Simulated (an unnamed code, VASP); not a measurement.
# Cross-check of ZnGa37O57 (amorphous Ga2O3) between VASP and the unnamed code

Wanted: the spread between two codes on one cell, functional and k mesh. Of the first pair: The structure shown is the start of the unnamed-code relaxation below; VASP solves that cell, so the two are compared at the walk's first step.

Method: plane waves, with VASP 6.6.1 beside it; PBE, in the unnamed code.

## 1. Starting point

The cell holds 95 atoms: 37 Ga, 1 Zn and 57 O. Cell: a = 10.839 Å, b = 10.839 Å, c = 10.839 Å, α = 90.0°, β = 90.0°, γ = 90.0°. It derives from Ga2O3 (amorphous Ga2O3). As first built, before any earlier steps moved the atoms or strained the cell (in the runner's words): 95 atoms (38 Fe, 57 O) placed at random at 3.99 g/cm^3, melted at 5000 K for 10 ps at fixed volume with the Morse and Coulomb pair potential with partial charges (Pedone, Malavasi, Menziani, Cormack and Segre, J. Phys. Chem. B 110, 11780 (2006)). Quenched from 5000 K to 300 K at 50 K/ps and fixed volume, held 5 ps, then minimised at fixed cell. Then Fe was replaced by Ga and the cell scaled by 1.003 (the potential has no terms for the new elements, so the cell is a start for a DFT relaxation). Nearest the centre at fractional (0.578, 0.210, 0.676): Zn38 at 0.00 Å, O61 at 1.87 Å, O82 at 2.00 Å, O86 at 2.01 Å, O71 at 2.01 Å, O40 at 2.08 Å, O90 at 2.42 Å, Ga25 at 2.96 Å.

## 2. The unnamed code: relaxation, PBE

The unnamed code runs on its default PAW (the set named soft_2) files.

The two programs are compared at the cell with which this relaxation starts, whose forces are those of its first step.

The input, input.yaml:

```yaml
crystal:
  lattice:
    - [10.83912, 0.0, 0.0]
    - [0.0, 10.83912, 0.0]
    - [0.0, 0.0, 10.83912]
  atoms:
    - { symbol: Ga, position: [0.99628, 0.94896, 0.65971] }
    - { symbol: Ga, position: [0.64089, 0.24102, 0.39161] }
[... 3 atom lines left out ...]
    - { symbol: Ga, position: [0.78766, 0.18607, 0.86851] }
    - { symbol: Ga, position: [0.38016, 0.00336, 0.64372] }
    - { symbol: Ga, position: [0.70653, 0.99242, 0.03817] }
[... 1 atom line left out ...]
    - { symbol: Ga, position: [0.85922, 0.22896, 0.59881] }
[... 6 atom lines left out ...]
    - { symbol: Ga, position: [0.28039, 0.29428, 0.71334] }
    - { symbol: Ga, position: [0.69139, 0.47592, 0.64889] }
[... 3 atom lines left out ...]
    - { symbol: Ga, position: [0.90448, 0.42386, 0.85694] }
[... 1 atom line left out ...]
    - { symbol: Ga, position: [0.65447, 0.93895, 0.35983] }
    - { symbol: Ga, position: [0.49326, 0.38816, 0.86456] }
    - { symbol: Ga, position: [0.92122, 0.1087, 0.38363] }
    - { symbol: Ga, position: [0.39678, 0.53907, 0.59261] }
    - { symbol: Ga, position: [0.47994, 0.09415, 0.91131] }
[... 3 atom lines left out ...]
    - { symbol: Ga, position: [0.67203, 0.95307, 0.68044] }
[... 1 atom line left out ...]
    - { symbol: Ga, position: [0.36926, 0.23196, 0.45524] }
[... 3 atom lines left out ...]
    - { symbol: Zn, position: [0.5777, 0.21021, 0.67563], spin: 0.6 }
    - { symbol: O, position: [0.4795, 0.26866, 0.3154] }
    - { symbol: O, position: [0.52738, 0.03413, 0.73363], spin: 0.6 }
    - { symbol: O, position: [0.33927, 0.94324, 0.48365] }
[... 3 atom lines left out ...]
    - { symbol: O, position: [0.42723, 0.11995, 0.08685] }
[... 2 atom lines left out ...]
    - { symbol: O, position: [0.64062, 0.15839, 0.96516] }
[... 1 atom line left out ...]
    - { symbol: O, position: [0.95634, 0.08305, 0.5659] }
[... 3 atom lines left out ...]
    - { symbol: O, position: [0.31908, 0.01744, 0.86218] }
    - { symbol: O, position: [0.54111, 0.92394, 0.97217] }
[... 2 atom lines left out ...]
    - { symbol: O, position: [0.37489, 0.37416, 0.56685] }
    - { symbol: O, position: [0.93969, 0.28248, 0.44924] }
[... 1 atom line left out ...]
    - { symbol: O, position: [0.52462, 0.16775, 0.51752], spin: 0.6 }
    - { symbol: O, position: [0.45031, 0.37532, 0.03238] }
[... 2 atom lines left out ...]
    - { symbol: O, position: [0.80583, 0.54216, 0.77056] }
    - { symbol: O, position: [0.6701, 0.79268, 0.75273] }
[... 2 atom lines left out ...]
    - { symbol: O, position: [0.85003, 0.31452, 0.9813] }
    - { symbol: O, position: [0.74555, 0.09577, 0.40278] }
    - { symbol: O, position: [0.63791, 0.3547, 0.77463], spin: 0.6 }
    - { symbol: O, position: [0.54001, 0.56579, 0.68614] }
[... 1 atom line left out ...]
    - { symbol: O, position: [0.38987, 0.8338, 0.71788] }
    - { symbol: O, position: [0.89674, 0.28228, 0.75748] }
[... 1 atom line left out ...]
    - { symbol: O, position: [0.28889, 0.14784, 0.61273] }
[... 1 atom line left out ...]
    - { symbol: O, position: [0.82423, 0.01622, 0.91038] }
[... 2 atom lines left out ...]
    - { symbol: O, position: [0.7368, 0.11907, 0.69317], spin: 0.6 }
[... 1 atom line left out ...]
    - { symbol: O, position: [0.33229, 0.44713, 0.82443] }
    - { symbol: O, position: [0.6087, 0.88721, 0.53173] }
    - { symbol: O, position: [0.4415, 0.23294, 0.79902], spin: 0.6 }
[... 2 atom lines left out ...]
    - { symbol: O, position: [0.72893, 0.62138, 0.54284] }
    - { symbol: O, position: [0.71116, 0.33091, 0.5432] }
[... 4 atom lines left out ...]
    - { symbol: O, position: [0.18936, 0.25812, 0.86567] }
magnetization:
  spin_polarized: true
kpoints:
  mp_grid: { grid: [1, 1, 1] }
hamiltonian:
  xc: pbe
scf:
  occupations: { method: fermi_dirac, width: 0.025 }
  lower_state_search: "off"
output:
  forces: true
  eigenvalues: true
relax:
  f_tol: 0.05
  max_steps: 90
```

The run is started by

```sh
$ dft run input.yaml --threads 4 --pin off --max-ram 8192MiB --backend cpu --events-out ev --progress --plain --runs-dir out
```

Numbers of over 12 decimals in the logs are rounded to 6 here.

The log of the run:

```text
Engine: dft, x86_64-unknown-linux-gnu
Pseudopotentials: kind: paw
Pseudopotential: Ga, paw, valence charge 13, recommended cutoff 420 eV (normal), Ga.paw
Pseudopotential: Zn, paw, valence charge 12, recommended cutoff 420 eV (normal), Zn.paw
Pseudopotential: O, paw, valence charge 6, recommended cutoff 420 eV (normal), O.paw
Functional definition: PBE
  parameter kappa = 0.804
  parameter beta = 0.066725
  exchange = pbe_x(kappa = kappa, mu = beta*pi^2/3)
  correlation = pbe_c(beta = beta)
Crystal: 95 atoms, lattice volume = 1273.451 Å³
Basis set: ecut = 420 eV, 24885 PW (Γ), exchange–correlation on 150×150×150 points (8 copies of the dense FFT grid, shifted against one another)
Bands: 515, of which v1, the nominal top of the filled ones, is band 418 counted from 1 (417 counted from 0)
Symmetry: 1 space group operations
Space group: P1 (ITA 1), of the structure as read, at distance tolerance 1.1e-4 Å
Magnetic group: BNS 1.1 (UNI 1), of the structure as read, at distance tolerance 1.1e-4 Å
k-points: 1
Non-local potential: Ga, projectors of the file, l = 0: 2, l = 1: 2, l = 2: 3, l = 3: 1
Non-local potential: Zn, projectors of the file, l = 0: 2, l = 1: 2, l = 2: 3, l = 3: 1
Non-local potential: O, projectors of the file, l = 0: 2, l = 1: 2, l = 2: 1
PAW form: soft (Blöchl's): semilocal exchange-correlation on the pseudo side does not see the compensation charge
PAW one-centre angular grid: Ga, 590 points (default); XC on 64 Gauss nodes
PAW one-centre angular grid: Zn, 590 points (default); XC on 64 Gauss nodes
PAW one-centre angular grid: O, 110 points (default); XC on 64 Gauss nodes
Initial density: superposition of atomic densities (chi_scale 0.1, normalization cell, long waves kept (reshape's long-wave potential 0.22 eV rms))
Starting moments: Σ|m| = 3.6 μB on 6 of 95 sites
Initial wavefunctions: pseudopotential atomic-orbital guess
Functional: x = pbe(κ = 0.804, μ = 0.219515), c = pbe(β = 0.066725)
SCF iter   1: F=—  HF=-175672.323775 eV  |F-HF|=—  |Δ(HF+E_count)|=         —  Δρ=5.17e-2 (↑4.81e-2 ↓5.17e-2)  dr2=6.76e1  dr2_m=1.63e0  M=0.750 μB ∫|m|=1.249 μB  β_m=0.30  ethr=3.10e-3  ⟨swp⟩=6.0  Hψ=3466  notcnv=0  defer=146
preconditioner: auto → Kerker (q_TF=auto, 2.543 Å⁻¹)  [metal: Δε(μ)=0.054 eV  Ē_g=17.891 eV  σ=0.025 eV  W_gap=0.45  n_scr=364 (ndim 8)  ℏωp=30.1 eV  f_vac=0.125  D(μ)=24.51/eV (n_scr^D=146)]
spin=Collinear: Kerker preconditioning applied to the charge; magnetization (m = ρ↑ − ρ↓) channel mixes plain (no charge-response kernel on spin).
SCF iter   2: F=—  HF=-175660.255586 eV  |F-HF|=—  |Δ(HF+E_count)|=    1.21e1  Δρ=3.39e-2 (↑3.26e-2 ↓3.39e-2)  dr2=3.26e1  dr2_m=6.34e-1  M=0.969 μB ∫|m|=1.321 μB  β_m=0.30  ethr=3.10e-3  ⟨swp⟩=3.0  Hψ=1967  notcnv=0  defer=182
preconditioner: auto → Resta (q_TF=auto, 2.543 Å⁻¹)  ε∞=4.0  [insulator: Δε(μ)=0.078 eV  Ē_g=17.502 eV  σ=0.025 eV  W_gap=0.65  n_scr=364 (ndim 8)  ℏωp=30.1 eV  f_vac=0.126  D(μ)=14.50/eV (n_scr^D=80)  ε∞_Penn≈4.0]
spin=Collinear: Resta preconditioning applied to the charge; magnetization (m = ρ↑ − ρ↓) channel mixes plain (no charge-response kernel on spin).
SCF iter   3: F=—  HF=-175650.783254 eV  |F-HF|=—  |Δ(HF+E_count)|=    9.47e0  Δρ=1.76e-2 (↑1.39e-2 ↓1.76e-2)  dr2=1.47e1  dr2_m=6.85e-1  M=0.128 μB ∫|m|=0.645 μB  β_m=0.30  ethr=3.10e-3  ⟨swp⟩=2.0  Hψ=1923  notcnv=0  defer=182
SCF iter   4: F=—  HF=-175649.756025 eV  |F-HF|=—  |Δ(HF+E_count)|=    1.03e0  Δρ=1.36e-2 (↑8.89e-3 ↓1.36e-2)  dr2=6.26e0  dr2_m=4.04e-1  M=0.996 μB ∫|m|=1.286 μB  β_m=0.30  ethr=1.76e-3  ⟨swp⟩=2.0  Hψ=1129  notcnv=0  defer=182
SCF iter   5: F=—  HF=-175649.127297 eV  |F-HF|=—  |Δ(HF+E_count)|=   6.29e-1  Δρ=8.33e-3 (↑6.38e-3 ↓8.33e-3)  dr2=2.48e0  dr2_m=1.38e-1  M=0.997 μB ∫|m|=1.223 μB  β_m=0.30  ethr=7.49e-4  ⟨swp⟩=2.0  Hψ=1124  notcnv=0  defer=182
SCF iter   6: F=—  HF=-175649.110017 eV  |F-HF|=—  |Δ(HF+E_count)|=   1.73e-2  Δρ=5.79e-3 (↑3.90e-3 ↓5.79e-3)  dr2=9.27e-1  dr2_m=7.43e-2  M=1.000 μB ∫|m|=1.197 μB  β_m=0.30  ethr=2.97e-4  ⟨swp⟩=2.5  Hψ=1754  notcnv=0  defer=182
SCF iter   7: F=—  HF=-175649.177546 eV  |F-HF|=—  |Δ(HF+E_count)|=   6.75e-2  Δρ=4.92e-3 (↑2.83e-3 ↓4.92e-3)  dr2=6.12e-1  dr2_m=5.66e-2  M=0.998 μB ∫|m|=1.160 μB  β_m=0.30  ethr=1.11e-4  ⟨swp⟩=2.5  Hψ=1585  notcnv=0  defer=182
Mixer restart at iter 7: flushing history
spin-set hold released at iteration 7 (site moments contracting): the magnetisation degrees of freedom join the quasi-Newton model from the next iteration; the mixer history was flushed
SCF iter   8: F=—  HF=-175649.194070 eV  |F-HF|=—  |Δ(HF+E_count)|=   1.65e-2  Δρ=4.89e-3 (↑2.21e-3 ↓4.89e-3)  dr2=5.99e-1  dr2_m=5.50e-2  M=0.999 μB ∫|m|=1.177 μB  β_m=0.28  ethr=7.33e-5  ⟨swp⟩=2.5  Hψ=1757  notcnv=0  defer=182
[...]
--- Relaxed structure (13 steps of the walk, 11 accepted, 0 SCFs on fresh bases) ---
  F+E_penalty+E_count = -175649.52327825 eV   max|allowed force component| = 4.709e-2 eV/Å
  atoms:
    - { symbol: Ga, position: [0.998446, 0.948325, 0.657421] }
    - { symbol: Ga, position: [0.639563, 0.238267, 0.391366] }
    - { symbol: Ga, position: [0.141058, 0.157804, 0.202930] }
    - { symbol: Ga, position: [0.588186, 0.722127, 0.601489] }
    - { symbol: Ga, position: [0.170636, 0.925352, 0.412103] }
    - { symbol: Ga, position: [0.784521, 0.189936, 0.869531] }
    - { symbol: Ga, position: [0.405514, 0.011263, 0.617550] }
    - { symbol: Ga, position: [0.709194, 0.993518, 0.043246] }
    - { symbol: Ga, position: [0.106158, 0.634826, 0.409265] }
    - { symbol: Ga, position: [0.857366, 0.224285, 0.601685] }
    - { symbol: Ga, position: [0.099127, 0.665414, 0.949711] }
    - { symbol: Ga, position: [0.854288, 0.310760, 0.159348] }
    - { symbol: Ga, position: [0.097329, 0.523180, 0.670678] }
    - { symbol: Ga, position: [0.858665, 0.712160, 0.483455] }
    - { symbol: Ga, position: [0.389349, 0.790499, 0.395077] }
    - { symbol: Ga, position: [0.166481, 0.091276, 0.889965] }
    - { symbol: Ga, position: [0.283057, 0.292082, 0.712887] }
    - { symbol: Ga, position: [0.687510, 0.478240, 0.653957] }
    - { symbol: Ga, position: [0.195557, 0.906393, 0.119268] }
    - { symbol: Ga, position: [0.101902, 0.451863, 0.181405] }
    - { symbol: Ga, position: [0.909416, 0.836729, 0.254914] }
    - { symbol: Ga, position: [0.904106, 0.427092, 0.856737] }
    - { symbol: Ga, position: [0.476257, 0.952678, 0.141841] }
    - { symbol: Ga, position: [0.651108, 0.938442, 0.363117] }
[...]
- { symbol: Ga, position: [0.237930, 0.775041, 0.683766] }
    - { symbol: Ga, position: [0.368807, 0.852776, 0.894849] }
    - { symbol: Ga, position: [0.675031, 0.954749, 0.684100] }
    - { symbol: Ga, position: [0.098677, 0.334889, 0.454351] }
    - { symbol: Ga, position: [0.365193, 0.231556, 0.452678] }
    - { symbol: Ga, position: [0.525929, 0.255038, 0.145279] }
    - { symbol: Ga, position: [0.260942, 0.385160, 0.980470] }
    - { symbol: Ga, position: [0.960188, 0.909582, 0.968610] }
    - { symbol: Zn, position: [0.579136, 0.220236, 0.668396] }
    - { symbol: O, position: [0.480850, 0.272085, 0.318224] }
    - { symbol: O, position: [0.529919, 0.032729, 0.739817] }
    - { symbol: O, position: [0.338039, 0.936605, 0.475443] }
    - { symbol: O, position: [0.144241, 0.476720, 0.351717] }
    - { symbol: O, position: [0.222779, 0.00593693, 0.257284] }
    - { symbol: O, position: [0.177313, 0.536562, 0.048385] }
    - { symbol: O, position: [0.428759, 0.118746, 0.090638] }
    - { symbol: O, position: [0.073935, 0.796415, 0.075131] }
    - { symbol: O, position: [0.962339, 0.693628, 0.336682] }
    - { symbol: O, position: [0.639750, 0.162795, 0.969416] }
    - { symbol: O, position: [0.346979, 0.845590, 0.071764] }
    - { symbol: O, position: [0.962497, 0.084560, 0.563716] }
    - { symbol: O, position: [0.134213, 0.364729, 0.621366] }
    - { symbol: O, position: [0.963794, 0.180582, 0.226633] }
    - { symbol: O, position: [0.692717, 0.289234, 0.220010] }
    - { symbol: O, position: [0.321212, 0.018639, 0.875066] }
    - { symbol: O, position: [0.549167, 0.925658, 0.975644] }
    - { symbol: O, position: [0.185640, 0.308269, 0.125779] }
    - { symbol: O, position: [0.203391, 0.222183, 0.376644] }
    - { symbol: O, position: [0.379951, 0.371301, 0.566764] }
    - { symbol: O, position: [0.933690, 0.285180, 0.452232] }
    - { symbol: O, position: [0.00482281, 0.603662, 0.549963] }
    - { symbol: O, position: [0.510376, 0.144813, 0.512934] }
    - { symbol: O, position: [0.447833, 0.374582, 0.035686] }
[...]
- { symbol: O, position: [0.241288, 0.612956, 0.619804] }
    - { symbol: O, position: [0.725243, 0.621628, 0.545219] }
    - { symbol: O, position: [0.698913, 0.326110, 0.547332] }
    - { symbol: O, position: [0.111569, 0.047990, 0.048898] }
    - { symbol: O, position: [0.878136, 0.822919, 0.630721] }
    - { symbol: O, position: [0.942962, 0.750523, 0.887909] }
    - { symbol: O, position: [0.847670, 0.889033, 0.107000] }
    - { symbol: O, position: [0.189834, 0.257319, 0.864309] }
```

Run time: 8.6 min. Hardware: 4 threads of Intel Xeon Platinum 8488C (Sapphire Rapids), shared host; peak memory 3.5 GiB.

In the SCF lines HF is the Harris–Foulkes energy and dr2 the Hartree energy of the density residual, in eV; the loop may stop once dr2 is under the threshold and the program's other checks hold. Hψ counts applications of the Hamiltonian.

[end of part 1 of 2]

[Lines on the potential files, build, host, timing and source positions are cut from VASP's logs without a mark.]

[Logs are printed without paths, hosts, clocks, repeated set-up lines and the standing remarks that a program may print on its own settings, such as how far it seeks lower states.]

[Hosts, paths, dates, database ids (printed as entryN), source tags and the programs' standing remarks are cut or masked in the printed files.]

[VASP runs that did not converge can be left out without a line of their own.]
